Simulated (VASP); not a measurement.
# TiPt3 with vdW-DF2: from relaxation to properties, part 3 of 4

Aim: relax TiPt3, then compute properties on the relaxed cell. The start is a cell from a database of measured crystal structures.

VASP 6.6.1, plane waves and PAW; the level of theory is named at each step.

So far. Step 3 (Second relaxation): It ends with forces that vanish by symmetry and a pressure of -0.03 GPa. The volume moved by only 0.14 %, so the volume is settled. Step 4 (Density, ELF and potential (vdW-DF2)): In this run the pressure is 0.05 GPa, small enough to go on. The relaxed cell has a = 4.062 Å (conventional setting).

The database entry behind the starting cell is an old determination (1943), so it need not match the best structure at ambient conditions.

### 5. Band structure (vdW-DF2)

Level of this step: vdW-DF2; plane waves and PAW (Pt, Ti_sv) (VASP).

The mesh alone shows little of the dispersion and can miss band extrema, so KPOINTS_OPT adds a path through the symmetry points after the self-consistent cycle.

Contents of INCAR:

```
SYSTEM = TiPt3
PREC = Accurate
ENCUT = 400
EDIFF = 1E-06
NELM = 100
ISMEAR = 1
SIGMA = 0.2
LREAL = .FALSE.
ALGO = Normal
GGA = ML
AGGAC = 0
LUSE_VDW = .TRUE.
ZAB_VDW = -1.8867
LASPH = .TRUE.
NBANDS = 35
LORBIT = 11
LWAVE = .FALSE.
LCHARG = .FALSE.
KPAR = 2
```

Contents of POSCAR:

```
TiPt3
1.0
    4.0616051556      0.0000000000      0.0000000000
    0.0000000000      4.0616051556      0.0000000000
    0.0000000000      0.0000000000      4.0616051556
Pt Ti
3 1
Direct
    0.5000000000      0.5000000000      0.0000000000
    0.5000000000      0.0000000000      0.5000000000
    0.0000000000      0.5000000000      0.5000000000
    0.0000000000      0.0000000000      0.0000000000
```

Contents of KPOINTS:

```
Automatic mesh
0
Gamma
6 6 6
0 0 0
```

Contents of KPOINTS_OPT:

```
Line mode
16
Line-mode
Reciprocal
  0.00000000   0.00000000   0.00000000 GAMMA
  0.00000000   0.50000000   0.00000000 X

  0.00000000   0.50000000   0.00000000 X
  0.50000000   0.50000000   0.00000000 M

  0.50000000   0.50000000   0.00000000 M
  0.00000000   0.00000000   0.00000000 GAMMA

  0.00000000   0.00000000   0.00000000 GAMMA
  0.50000000   0.50000000   0.50000000 R

  0.50000000   0.50000000   0.50000000 R
  0.00000000   0.50000000   0.00000000 X

  0.50000000   0.50000000   0.00000000 M
  0.50000000   0.50000000   0.50000000 R
```

PAW data sets: Pt and Ti_sv (PBE family, release 64).

Started as:

```console
$ mpirun -np 2 vasp_std
```

Log:

```text
[... set-up lines as in an earlier step ...]
 entering main loop
       N       E                     dE             d eps       ncg     rms          rms(c)
DAV:   1     0.326156093291E+03    0.32616E+03   -0.16958E+04  1400   0.104E+03
DAV:   2     0.187463457282E+01   -0.32428E+03   -0.30312E+03  1433   0.299E+02
DAV:   3    -0.177336806677E+02   -0.19608E+02   -0.18854E+02  1687   0.753E+01
DAV:   4    -0.183380182567E+02   -0.60434E+00   -0.60094E+00  1703   0.120E+01
DAV:   5    -0.183569147638E+02   -0.18897E-01   -0.18884E-01  1646   0.222E+00    0.162E+01
DAV:   6    -0.181475489875E+02    0.20937E+00   -0.13024E+01  1507   0.237E+01    0.202E+01
DAV:   7    -0.161818066987E+02    0.19657E+01   -0.31477E+01  1537   0.282E+01    0.840E+00
DAV:   8    -0.154522711071E+02    0.72954E+00   -0.74890E-01  1506   0.628E+00    0.381E+00
DAV:   9    -0.153627772412E+02    0.89494E-01   -0.81335E-01  1919   0.401E+00    0.200E+00
DAV:  10    -0.153296824337E+02    0.33095E-01   -0.13468E-01  1610   0.222E+00    0.340E-01
DAV:  11    -0.153326814128E+02   -0.29990E-02   -0.77464E-03  1669   0.498E-01    0.468E-01
DAV:  12    -0.153305590793E+02    0.21223E-02   -0.73453E-03  1663   0.437E-01    0.520E-02
DAV:  13    -0.153305479649E+02    0.11114E-04   -0.17852E-04  1642   0.807E-02    0.955E-03
DAV:  14    -0.153305503972E+02   -0.24323E-05   -0.82312E-06  1680   0.173E-02    0.450E-03
DAV:  15    -0.153305505486E+02   -0.15143E-06   -0.13699E-06  1274   0.894E-03
   1 F= -.15330551E+02 E0= -.15337209E+02  d E =0.199741E-01
 Start KPOINTS_OPT (optional k-point list driver)
k-point batch [1-20\96]
       N       E                     dE             ncg
DAV:   1     0.635742153760E+04   -0.42722E+04     1400
DAV:   2    -0.264004863122E+02   -0.63838E+04     1435
DAV:   3    -0.410475232515E+03   -0.38407E+03     1660
DAV:   4    -0.421979514650E+03   -0.11504E+02     1693
DAV:   5    -0.422252828956E+03   -0.27331E+00     1595
DAV:   6    -0.422261032802E+03   -0.82038E-02     1688
DAV:   7    -0.422261319114E+03   -0.28631E-03     1680
DAV:   8    -0.422261330487E+03   -0.11373E-04     1555
DAV:   9    -0.422261330953E+03   -0.46644E-06     1176
[...]
k-point batch [81-96\96]
       N       E                     dE             ncg
DAV:   1     0.875891799256E+04   -0.16244E+05     1120
DAV:   2     0.366815197538E+04   -0.50908E+04     1180
DAV:   3     0.337240332438E+04   -0.29575E+03     1391
DAV:   4     0.336376140703E+04   -0.86419E+01     1308
DAV:   5     0.336354621161E+04   -0.21520E+00     1324
DAV:   6     0.336353957773E+04   -0.66339E-02     1350
DAV:   7     0.336353932852E+04   -0.24920E-03     1358
DAV:   8     0.336353931797E+04   -0.10553E-04     1214
DAV:   9     0.336353931749E+04   -0.47955E-06      964
```

The job ended after 51 s (2 MPI ranks of Intel Xeon Platinum 8488C (Sapphire Rapids), shared host; peak memory 0.67 GiB).

OUTCAR, selected parts (step 5):

```text
   k-points           NKPTS =     20   k-points in BZ     NKDIM =     20   number of bands    NBANDS=     35

   NELECT =      42.0000    total number of electrons

 E-fermi :  10.0352

 k-point     1 :       0.0000    0.0000    0.0000
  band No.  band energies     occupation
    ...
     16       8.5227      2.00000
     17       9.4626      2.00039
     18       9.9585      1.59924
     19       9.9585      1.59924
     20       9.9585      1.59922
     21      11.0870     -0.00000
     22      11.0870     -0.00000
     23      11.5609     -0.00000
     24      11.5609     -0.00000
     25      11.5609     -0.00000
    ...

Total vdW correction in eV:      5.7640262

  Total        0.0134979      0.0134979      0.0134979      0.0000000      0.0000000      0.0000000
  in kB        0.3227626      0.3227626      0.3227626      0.0000000      0.0000000      0.0000000
  external PRESSURE =       0.3227626 kB  Pullay stress =       0.0000000 kB

  FREE ENERGIE OF THE ION-ELECTRON SYSTEM (eV)
  ---------------------------------------------------
  free  energy   TOTEN  =       -15.3305505486 eV

  energy  without entropy=      -15.3505246786  energy(sigma->0) =      -15.33720859

Total vdW correction in eV:      5.7639928

[... 9 parts as in an earlier step ...]

[... 8 further parts left out ...]
```

Spin-orbit coupling is off here; with elements this heavy it splits and shifts levels by tenths of an eV or more.

This step gave:

| Property | Result |
| --- | --- |
| bands | 35 |
| pressure | 0.03228 GPa |

Electronic bands along the path, in eV, zero at the Fermi level; # counts the bands kept:

```tsv
point	#14	#15	#16	#17	#18	#19	#20	#21
Γ	-0.08	-0.08	-0.08	1.05	1.05	1.53	1.53	1.53
0.47 of the way	-1.47	-1.06	-0.70	-0.08	0.53	0.53	0.83	0.89
X	-2.28	-2.23	-1.26	-0.22	-0.22	-0.07	0.38	0.57
0.47 of the way	-2.14	-1.87	-1.61	-1.07	0.10	0.38	0.38	0.71
M	-2.64	-2.01	-1.91	-1.90	0.10	0.10	0.28	1.20
0.47 of the way	-2.14	-1.57	-0.96	-0.86	0.35	0.50	0.51	0.83
Γ	-0.08	-0.08	-0.08	1.05	1.05	1.53	1.53	1.53
0.47 of the way	-1.96	-1.96	-1.09	-0.36	0.21	0.21	0.89	0.89
R	-0.49	-0.49	-0.19	-0.15	-0.15	-0.15	0.86	0.86
0.47 of the way	-2.30	-2.19	-1.43	-0.67	0.37	0.49	0.49	0.62
X	-2.28	-2.23	-1.26	-0.22	-0.22	-0.07	0.38	0.57
jump to M	-2.64	-2.01	-1.91	-1.90	0.10	0.10	0.28	1.20
0.53 of the way	-2.10	-2.10	-1.27	-0.98	0.48	0.48	0.81	0.98
R	-0.49	-0.49	-0.19	-0.15	-0.15	-0.15	0.86	0.86
```

Of the projections kept (Pt, Ti), the largest for each band there; the rest of the weight can lie on other orbitals:

```tsv
point	#14	#15	#16	#17	#18	#19	#20	#21
Γ	Pt 1.00	Pt 1.00	Pt 1.00	Ti 0.70	Ti 0.70	Ti 0.78	Ti 0.78	Ti 0.78
X	Pt 1.00	Pt 1.00	Pt 1.00	Ti 0.80	Ti 0.80	Pt 1.00	Ti 0.95	Ti 0.73
M	Pt 1.00	Pt 1.00	Pt 1.00	Ti 0.61	Ti 0.82	Ti 0.82	Ti 0.99	Pt 0.98
Γ	Pt 1.00	Pt 1.00	Pt 1.00	Ti 0.70	Ti 0.70	Ti 0.78	Ti 0.78	Ti 0.78
R	Pt 1.00	Pt 1.00	Pt 1.00	Pt 0.81	Pt 0.81	Pt 0.81	Ti 0.55	Ti 0.55
X	Pt 1.00	Pt 1.00	Pt 1.00	Ti 0.80	Ti 0.80	Pt 1.00	Ti 0.95	Ti 0.73
```

There is no gap at this level.

### 6. Density of states (vdW-DF2)

Here the states are counted by energy and projected on the atoms. The mesh is finer than in the run before.

INCAR: that of step 5 with these lines changed.

```diff
@@ -5,3 +5,3 @@
 NELM = 100
-ISMEAR = 1
+ISMEAR = -5
 SIGMA = 0.2
@@ -19 +19,2 @@
 KPAR = 2
+NEDOS = 2001
```

POSCAR is that of step 5.

Contents of KPOINTS:

```
Automatic mesh
0
Gamma
8 8 8
0 0 0
```

Started as:

```console
$ mpirun -np 2 vasp_std
```

Log:

```text
[... set-up lines as in an earlier step ...]
 entering main loop
       N       E                     dE             d eps       ncg     rms          rms(c)
DAV:   1     0.321654197366E+03    0.32165E+03   -0.17126E+04  2450   0.105E+03
DAV:   2     0.940129407154E+00   -0.32071E+03   -0.29965E+03  2549   0.295E+02
DAV:   3    -0.177812674755E+02   -0.18721E+02   -0.18096E+02  2938   0.736E+01
DAV:   4    -0.183378979154E+02   -0.55663E+00   -0.55365E+00  2963   0.118E+01
DAV:   5    -0.183536175269E+02   -0.15720E-01   -0.15725E-01  2941   0.201E+00    0.162E+01
DAV:   6    -0.181955714651E+02    0.15805E+00   -0.13057E+01  2590   0.238E+01    0.204E+01
DAV:   7    -0.161805576569E+02    0.20150E+01   -0.33702E+01  2621   0.285E+01    0.844E+00
DAV:   8    -0.154629833750E+02    0.71757E+00   -0.74747E-01  2633   0.632E+00    0.376E+00
DAV:   9    -0.153703991582E+02    0.92584E-01   -0.80626E-01  3307   0.386E+00    0.161E+00
DAV:  10    -0.153477407585E+02    0.22658E-01   -0.97311E-02  2793   0.181E+00    0.361E-01
DAV:  11    -0.153499877939E+02   -0.22470E-02   -0.30435E-03  2752   0.316E-01    0.429E-01
DAV:  12    -0.153477753244E+02    0.22125E-02   -0.67596E-03  2955   0.406E-01    0.264E-02
DAV:  13    -0.153477850634E+02   -0.97390E-05   -0.10393E-04  2830   0.597E-02    0.159E-02
DAV:  14    -0.153477760047E+02    0.90587E-05   -0.24478E-05  2908   0.271E-02    0.676E-03
DAV:  15    -0.153477775267E+02   -0.15220E-05   -0.25287E-06  2503   0.124E-02    0.223E-03
DAV:  16    -0.153477780641E+02   -0.53738E-06   -0.17140E-07  1512   0.256E-03
   1 F= -.15347778E+02 E0= -.15347778E+02  d E =0.000000E+00
 -----------------------------------------------------------------------------
|                                                                             |
|           W    W    AA    RRRRR   N    N  II  N    N   GGGG   !!!           |
|           W    W   A  A   R    R  NN   N  II  NN   N  G    G  !!!           |
|           W    W  A    A  R    R  N N  N  II  N N  N  G       !!!           |
|           W WW W  AAAAAA  RRRRR   N  N N  II  N  N N  G  GGG   !            |
|           WW  WW  A    A  R   R   N   NN  II  N   NN  G    G                |
|           W    W  A    A  R    R  N    N  II  N    N   GGGG   !!!           |
|                                                                             |
|     Tetrahedron method does not include variations of the Fermi             |
|     occupations, so forces and stress will be inaccurate. We suggest        |
|     using a different smearing scheme ISMEAR = 1 or 2 for metals in         |
|     relaxations.                                                            |
|                                                                             |
 -----------------------------------------------------------------------------
```

The job ended after 39 s (2 MPI ranks; peak memory 0.68 GiB; 73 s of CPU time).

OUTCAR, selected parts (step 6):

```text
   k-points           NKPTS =     35   k-points in BZ     NKDIM =     35   number of bands    NBANDS=     35

   NELECT =      42.0000    total number of electrons

 E-fermi :  10.0473

 k-point     1 :       0.0000    0.0000    0.0000
  band No.  band energies     occupation
    ...
     16       8.5282      2.00000
     17       9.4665      2.00000
     18       9.9649      2.00000
     19       9.9649      2.00000
     20       9.9649      2.00000
     21      11.0831     -0.03235
     22      11.0831      0.00000
     23      11.5616      0.00000
     24      11.5616      0.00000
     25      11.5616      0.00000
    ...

Total vdW correction in eV:      5.7655005

  Total        0.0505220      0.0505220      0.0505220      0.0000000      0.0000000     -0.0000000
  in kB        1.2080872      1.2080872      1.2080872      0.0000000      0.0000000     -0.0000000
  external PRESSURE =       1.2080872 kB  Pullay stress =       0.0000000 kB

  FREE ENERGIE OF THE ION-ELECTRON SYSTEM (eV)
  ---------------------------------------------------
  free  energy   TOTEN  =       -15.3477780641 eV

  energy  without entropy=      -15.3477780641  energy(sigma->0) =      -15.34777806

Total vdW correction in eV:      5.7654876

[... 7 parts as in an earlier step ...]

[... 10 further parts left out ...]
```

With tetrahedra the forces and stress of a metal are not exact derivatives of the energy.

This step gave:

```yaml
scf_cycles: 16
irreducible_k_points: 35
free_energy_toten: -15.35 eV
fermi_energy: 10.05 eV
pressure: 0.1208 GPa
dos_at_the_fermi_level: 1.595 states/eV/cell
```

The density of states has structure finer than the step of the table below, so its rows give means over 0.5 eV, whole bins alone (the curve runs from -12.0 to 1.16 eV). Peaks (eV: height): total -2.94: 11.3, 0.18: 12.1, 0.31: 14.3, 0.79: 16.7; Pt d -3.83: 7.04, -2.94: 9.13, -2.29: 7.09, -2.17: 8.70; Ti d 0.18: 7.91, 0.31: 9.23, 0.79: 7.99; Pt s -6.22: 0.769, -5.62: 1.04, -3.43: 0.198, 0.79: 0.638.

States under -12.0 eV and over 1.2 eV are left out. Table of density of states by energy, zero at the Fermi level; means over each step; values in states/eV/cell:

```tsv
energy (eV)	total	Pt d	Ti d	Pt s
-9.5	0	0	0	0
-9.0	0.00626	9.3e-6	0	0.00391
-8.5	0.178	0.00154	0	0.109
-8.0	0.336	0.00757	3.4e-4	0.197
-7.5	0.496	0.0254	0.00125	0.276
-7.0	0.837	0.0899	0.00445	0.432
-6.5	1.31	0.316	0.0223	0.566
-6.0	1.85	0.866	0.0616	0.479
-5.5	6.56	3.86	0.241	0.864
-5.0	6.76	5.12	0.218	0.243
-4.5	5.23	3.99	0.160	0.0957
-4.0	6.41	5.03	0.207	0.0878
-3.5	6.78	5.20	0.237	0.165
-3.0	7.62	5.98	0.497	0.152
-2.5	6.97	5.55	0.437	0.121
-2.0	6.45	5.21	0.338	0.0913
-1.5	4.66	3.05	0.553	0.0836
-1.0	3.03	2.02	0.354	0.0478
-0.5	2.37	2.01	0.147	0.0148
0.0	3.58	0.941	2.13	0.0232
0.5	9.32	2.49	5.56	0.133
```

The finer mesh and the other smearing move the Fermi level by +0.01 eV from the 6×6×6 run, a small shift, which tests the Fermi level alone. Of the states within 0.3 eV of the Fermi level, the largest shares in the PAW spheres are Ti d 59 % and Pt d 26 %. The rest lies in smaller channels or between the spheres.

(Continued in part 4 of 4.)

[Lines on the potential files, build, host, timing and source positions are cut from VASP's logs without a mark.]

[Logs are printed without paths, hosts, clocks, repeated set-up lines and the standing remarks that a program may print on its own settings, such as how far it seeks lower states.]

[Hosts, paths, dates, database ids (printed as entryN), source tags and the programs' standing remarks are cut or masked in the printed files.]

[A measured line is paired with the nearest computed mode of its activity, which favours agreement.]

[In band tables of VASP the shares of atoms and orbitals are scaled to a sum of 1 inside the atoms' spheres.]
